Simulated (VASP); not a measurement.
# A VASP study of TlIr (MS2): structure first, properties next

Wanted: the relaxed cell of TlIr and its properties. The steps: rough relaxation of the start cell, full relaxation (MS2), single point with fields (MS2), bands along the symmetry lines (MS2), total and projected DOS (MS2), vibrations at Γ (MS2), electric field gradients (MS2), band structure (MS2 + SOC) and self-consistent run (MS2), changed input. The cell is invented: it takes the structure of a Materials Project entry for LiTlPd2 (space group 139 there), with some of its atoms replaced by other elements, volume scaled by an estimate. It may not be a known or stable phase. The atoms of the start are displaced at random from the sites of a P4/mmm cell.

Main program and level: VASP 6.6.1; MS2; plane waves and PAW (Tl_d, Ir), in the first sound run; inputs show where later runs differ.

### Step 1. Starting point

Before any relaxation, the start is as follows. The structure is triclinic, space group P1 (No. 1). Conventional cell: a = 3.024 Å, b = 3.024 Å, c = 3.870 Å, α = 90.00°, β = 90.00°, γ = 90.00°. Nearest to Tl lie 8 Ir at 2.86 to 2.91 Å and 4 Tl at 3.02 Å. Nearest to Ir lie 8 Tl at 2.86 to 2.91 Å and 4 Ir at 3.02 Å. It derives from LiTlPd2. it takes the structure of a Materials Project entry for LiTlPd2 (space group 139 there), with some of its atoms replaced by other elements, volume scaled by an estimate. Farther neighbours are not listed.

Structure file:

```xyz
2
Lattice="3.0243 0.0000 0.0000 0.0000 3.0243 0.0000 0.0000 0.0000 3.8702" Properties=species:S:1:pos:R:3 pbc="T T T"
Tl   -0.0095    0.0109    0.0037
Ir    1.4880    1.5004    1.9497
```

### Step 2. Rough relaxation of the start cell

The start is only an estimate, so a cheap relaxation brings it near a minimum before any careful run.

Input file INCAR:

```
SYSTEM = TlIr
PREC = Normal
ENCUT = 400
EDIFF = 1E-05
NELM = 60
ISMEAR = 1
SIGMA = 0.2
LREAL = .FALSE.
ALGO = Normal
METAGGA = MS2
LASPH = .TRUE.
NBANDS = 17
LORBIT = 11
LWAVE = .FALSE.
LCHARG = .FALSE.
IBRION = 2
NSW = 40
ISIF = 3
EDIFFG = -0.04
```

Input file POSCAR:

```
TlIr
1.0
    3.0242680000      0.0000000000      0.0000000000
    0.0000000000      3.0242680000      0.0000000000
    0.0000000000      0.0000000000      3.8702260000
Tl Ir
1 1
Direct
   -0.0031390000      0.0036140000      0.0009550000
    0.4920350000      0.4961170000      0.5037740000
```

Input file KPOINTS:

```
Automatic mesh
0
Gamma
5 5 4
0 0 0
```

PAW data sets: Tl_d and Ir (PBE family, release 64).

On the command line:

```sh
mpirun -np 1 vasp_std
```

The log of the run:

```text
[banner, memory and clock lines left out]
running    1 mpi-ranks, on    1 nodes
 distrk:  each k-point on    1 cores,    1 groups
 distr:  one band on    1 cores,    1 groups

 POSCAR found type information on POSCAR TlIr
 POSCAR found :  2 types and       2 ions
|                                                                             |
|               ----> ADVICE to this user running VASP <----                  |
|                                                                             |
|     You enforced a specific xc type in the INCAR file but a different       |
|     [... a line on the potential file left out ...]
|     I HOPE YOU KNOW WHAT YOU ARE DOING!                                     |
|                                                                             |

 LDA part: xc-table for (None), standard interpolation
 POSCAR, INCAR and KPOINTS ok, starting setup
 FFT: planning ... GRIDC
 FFT: planning ... GRID_SOFT
 FFT: planning ... GRID
 WAVECAR not read
 entering main loop
       N       E                     dE             d eps       ncg     rms          rms(c)
DAV:   1     0.126478669918E+03    0.12648E+03   -0.92058E+03  1830   0.972E+02
DAV:   2     0.726485108600E+01   -0.11921E+03   -0.11467E+03  1748   0.262E+02
DAV:   3     0.471506187017E+01   -0.25498E+01   -0.25377E+01  2237   0.417E+01
DAV:   4     0.469667559008E+01   -0.18386E-01   -0.18377E-01  2061   0.335E+00
DAV:   5     0.469634484862E+01   -0.33074E-03   -0.33073E-03  2193   0.466E-01    0.187E+01
DAV:   6     0.271987470643E+02    0.22502E+02   -0.30907E+01  1822   0.584E+01    0.932E+00
DAV:   7     0.273553033268E+02    0.15656E+00   -0.66290E-01  1961   0.882E+00    0.592E+00
DAV:   8     0.273966585124E+02    0.41355E-01   -0.21246E-01  2034   0.491E+00    0.724E-01
DAV:   9     0.274053895237E+02    0.87310E-02   -0.28060E-02  2153   0.174E+00    0.370E-01
DAV:  10     0.274067631785E+02    0.13737E-02   -0.40286E-03  1885   0.689E-01    0.725E-02
DAV:  11     0.274068075762E+02    0.44398E-04   -0.22389E-04  2162   0.148E-01    0.236E-02
DAV:  12     0.274068057201E+02   -0.18561E-05   -0.10586E-05  1256   0.292E-02
   1 F= 0.27406806E+02 E0= 0.27409220E+02  d E =0.274068E+02
 curvature:   0.00 expect dE= 0.000E+00 dE for cont linesearch  0.000E+00
 trial: gam= 0.00000 g(F)=  0.163E-02 g(S)=  0.543E-01 ort = 0.000E+00 (trialstep = 0.100E+01)
 search vector abs. value=  0.559E-01
 bond charge predicted
       N       E                     dE             d eps       ncg     rms          rms(c)
DAV:   1     0.272725109185E+02   -0.13430E+00   -0.89676E+00  1884   0.228E+01    0.178E+00
DAV:   2     0.273409044002E+02    0.68393E-01   -0.76012E-02  2038   0.269E+00    0.101E+00
DAV:   3     0.273642280520E+02    0.23324E-01   -0.46905E-02  1876   0.176E+00    0.189E-01
DAV:   4     0.273640251942E+02   -0.20286E-03   -0.17250E-03  2209   0.408E-01    0.793E-02
DAV:   5     0.273640504270E+02    0.25233E-04   -0.97082E-05  2093   0.927E-02    0.236E-02
DAV:   6     0.273640524542E+02    0.20271E-05   -0.90718E-06  1094   0.270E-02
   2 F= 0.27364052E+02 E0= 0.27365596E+02  d E =-.427533E-01
[...]
3 F= 0.27344316E+02 E0= 0.27344021E+02  d E =-.624893E-01
[...]
4 F= 0.27343696E+02 E0= 0.27342754E+02  d E =-.631098E-01
[...]
5 F= 0.27345495E+02 E0= 0.27344388E+02  d E =0.179956E-02
[...]
6 F= 0.27343182E+02 E0= 0.27342196E+02  d E =-.513486E-03
 curvature:  -0.22 expect dE=-0.697E-04 dE for cont linesearch -0.537E-07
 trial: gam= 0.13031 g(F)=  0.244E-03 g(S)=  0.751E-04 ort =-0.254E-04 (trialstep = 0.110E+01)
 search vector abs. value=  0.357E-03
 bond charge predicted
       N       E                     dE             d eps       ncg     rms          rms(c)
DAV:   1     0.273431280957E+02   -0.55277E-04   -0.12310E-01  1751   0.216E+00    0.761E-02
DAV:   2     0.273429945258E+02   -0.13357E-03   -0.16954E-03  2148   0.386E-01    0.335E-02
DAV:   3     0.273430131712E+02    0.18645E-04   -0.62796E-05  1969   0.735E-02    0.194E-02
DAV:   4     0.273430144763E+02    0.13050E-05   -0.44376E-06   949   0.212E-02
   7 F= 0.27343014E+02 E0= 0.27342019E+02  d E =-.167914E-03
 trial-energy change:   -0.000168  1 .order   -0.000172   -0.000347    0.000004
 step:   1.0863(harm=  1.0863)  dis= 0.00288  next Energy=    27.343011 (dE=-0.172E-03)
 reached required accuracy - stopping structural energy minimisation
```

It took 2.3 min on 1 MPI rank of Intel Xeon Platinum 8488C (Sapphire Rapids), shared host; peak memory 0.14 GiB.

The logs omit lines about the potential files and the build; timing stands in the text.

OUTCAR, selected parts (step 2):

```text
ion  position               nearest neighbor table
   1  0.997  0.004  0.001-   2 2.86   2 2.87   2 2.87   2 2.88   2 2.89   2 2.90   2 2.90   2 2.91

  LATTYP: Found a simple tetragonal cell.
 ALAT       =     3.0242680000
 C/A-ratio  =     1.2797232256

 Subroutine GETGRP returns: Found  1 space group operations
 (whereof  1 operations were pure point group operations)

The static configuration has the point symmetry C_1 .

 Found     51 irreducible k-points:

   k-points           NKPTS =     51   k-points in BZ     NKDIM =     51   number of bands    NBANDS=     17

   dimension x,y,z NGX =    16 NGY =   16 NGZ =   20
   dimension x,y,z NGXF=    32 NGYF=   32 NGZF=   40

   ENCUT  =  400.0 eV  29.40 Ry    5.42 a.u.   4.93  4.93  6.31*2*pi/ulx,y,z

   NELECT =      22.0000    total number of electrons

 k-points in reciprocal lattice and weights: Automatic mesh
   0.00000000  0.00000000  0.00000000       0.010
   0.20000000  0.00000000  0.00000000       0.020
   0.00000000  0.20000000  0.00000000       0.020
   0.40000000  0.00000000  0.00000000       0.020
   0.00000000  0.40000000  0.00000000       0.020
   0.20000000  0.20000000  0.00000000       0.020
  -0.20000000  0.20000000  0.00000000       0.020
   0.40000000  0.20000000  0.00000000       0.020
  -0.20000000  0.40000000  0.00000000       0.020
[...]
0.40000000  0.40000000  0.50000000       0.020
  -0.40000000  0.40000000  0.50000000       0.020

 average (electrostatic) potential at core
       1 -81.4578       2 -49.0293

 E-fermi :   9.5151

 k-point     1 :       0.0000    0.0000    0.0000
  band No.  band energies     occupation
    ...
      7       6.2555      2.00000
      8       6.5845      2.00000
      9       8.8863      2.00008
     10       8.8871      2.00008
     11       9.1762      2.03759
     12      11.4851     -0.00000
     13      15.2291      0.00000
     14      15.2335      0.00000
     15      16.3623      0.00000
     16      23.2096      0.00000
    ...

 k-point     2 :       0.2000    0.0000    0.0000
  band No.  band energies     occupation
    ...
      7       6.2854      2.00000
      8       6.6810      2.00000
      9       7.5664      2.00000
     10       8.4474      2.00000
     11       8.7814      2.00000
     12      11.5672     -0.00000
     13      13.7146      0.00000
     14      16.8935      0.00000
     15      17.9559      0.00000
     16      22.5504      0.00000
    ...

 k-point     3 :       0.0000    0.2000    0.0000
  band No.  band energies     occupation
    ...
      7       6.2847      2.00000
      8       6.6810      2.00000
      9       7.5662      2.00000
     10       8.4481      2.00000
     11       8.7820      2.00000
     12      11.5647     -0.00000
     13      13.7143      0.00000
     14      16.8970      0.00000
     15      17.9563      0.00000
     16      22.5516      0.00000
    ...

  Total        0.0042524      0.0075505      0.0180187     -0.0030387      0.0062387      0.0043036
  in kB        0.1937692      0.3440500      0.8210529     -0.1384640      0.2842776      0.1960997
  external PRESSURE =       0.4529574 kB  Pullay stress =       0.0000000 kB

  energy-cutoff  :      400.00
  volume of cell :       35.16
      direct lattice vectors                 reciprocal lattice vectors
     3.128241921  0.000974476 -0.000260967     0.319668405 -0.000099483  0.000037356
     0.000973704  3.128660354 -0.000406903    -0.000099561  0.319625657  0.000057657
    -0.000420024 -0.000648194  3.592556689     0.000023210  0.000036195  0.278353307

 POSITION                                       TOTAL-FORCE (eV/Angst)
 -----------------------------------------------------------------------------------
      3.11098      0.00105      0.00810        -0.003659     -0.005175      0.002716
      1.54692      1.56356      1.80458         0.003659      0.005175     -0.002716
 -----------------------------------------------------------------------------------
    total drift:                               -0.004300      0.001228      0.003074

  FREE ENERGIE OF THE ION-ELECTRON SYSTEM (eV)
  ---------------------------------------------------
  free  energy   TOTEN  =        27.3430144763 eV

  energy  without entropy=       27.3400280291  energy(sigma->0) =       27.34201899

 reached required accuracy - stopping structural energy minimisation

 total charge
# of ion       s       p       d       tot
------------------------------------------
    1        0.990   0.725   9.695  11.410
    2        0.497   0.399   7.235   8.132
--------------------------------------------------
tot          1.487   1.125  16.930  19.542

[... 3 further parts left out ...]
```

The k-mesh is coarse for a metal. This relaxation is a rough one on cheap settings, only to bring the start near its minimum. The PAW data sets were made with PBE, which is usual practice but a small mismatch for other functionals.

The steps of the relaxation:

| step | energy less that of the first step (eV) | largest force (eV/Å) | pressure (GPa) | volume (Å³) |
| --- | --- | --- | --- | --- |
| 1 | 0.0000 | 0.1299 | -0.18 | 35.40 |
| 2 | -0.0428 | 0.0797 | -0.10 | 35.27 |
| 3 | -0.0625 | 0.0654 | 0.50 | 35.08 |
| 4 | -0.0631 | 0.0740 | 0.76 | 35.02 |
| 5 | -0.0613 | 0.0050 | -1.93 | 35.55 |
| 6 | -0.0636 | 0.0503 | -0.14 | 35.19 |
| 7 | -0.0638 | 0.0069 | 0.05 | 35.16 |

| cell as run | before | after | change |
| --- | --- | --- | --- |
| a (Å) | 3.024 | 3.128 | +3.4 % |
| b (Å) | 3.024 | 3.129 | +3.5 % |
| c (Å) | 3.870 | 3.593 | -7.2 % |
| α (°) | 90.00 | 90.02 | +0.0 % |
| β (°) | 90.00 | 90.01 | +0.0 % |
| γ (°) | 90.00 | 89.96 | -0.0 % |
| volume (Å³/atom) | 17.70 | 17.58 | -0.7 % |

The atoms that moved most (Å, as changes of fractional coordinates times the final cell):

| atom | dx | dy | dz | length |
| --- | --- | --- | --- | --- |
| Tl1 | -0.007 | -0.011 | 0.005 | 0.014 |
| Ir2 | 0.007 | 0.011 | -0.005 | 0.014 |

Final coordinates:

```
Tl Ir
1.0
     3.12824    0.00097   -0.00026
     0.00097    3.12866   -0.00041
    -0.00042   -0.00065    3.59256
Tl Ir
1 1
Direct
  0.99448 0.00003 0.00233
  0.49441 0.49970 0.50240
```

This step gave:

| Item | Value |
| --- | --- |
| electrons | 22 |
| bands | 17 |
| irreducible k-points | 51 |
| symmetry operations | 1 |
| free energy (TOTEN) | 27.34 eV |
| energy at zero smearing | 27.34 eV |
| Fermi energy | 9.515 eV |
| pressure | 0.04530 GPa |
| metallic | yes |
| SCF cycles over all ionic steps | 45 |

It ends with a largest force of 0.007 eV/Å and a pressure of 0.05 GPa.

(Part 1 of 5 ends here.)

[Lines on the potential files, build, host, timing and source positions are cut from VASP's logs without a mark.]

[Logs are printed without paths, hosts, clocks, repeated set-up lines and the standing remarks that a program may print on its own settings, such as how far it seeks lower states.]

[Hosts, paths, dates, database ids (printed as entryN), source tags and the programs' standing remarks are cut or masked in the printed files.]

[A measured line is paired with the nearest computed mode of its activity, which favours agreement.]

[In band tables of VASP the shares of atoms and orbitals are scaled to a sum of 1 inside the atoms' spheres.]
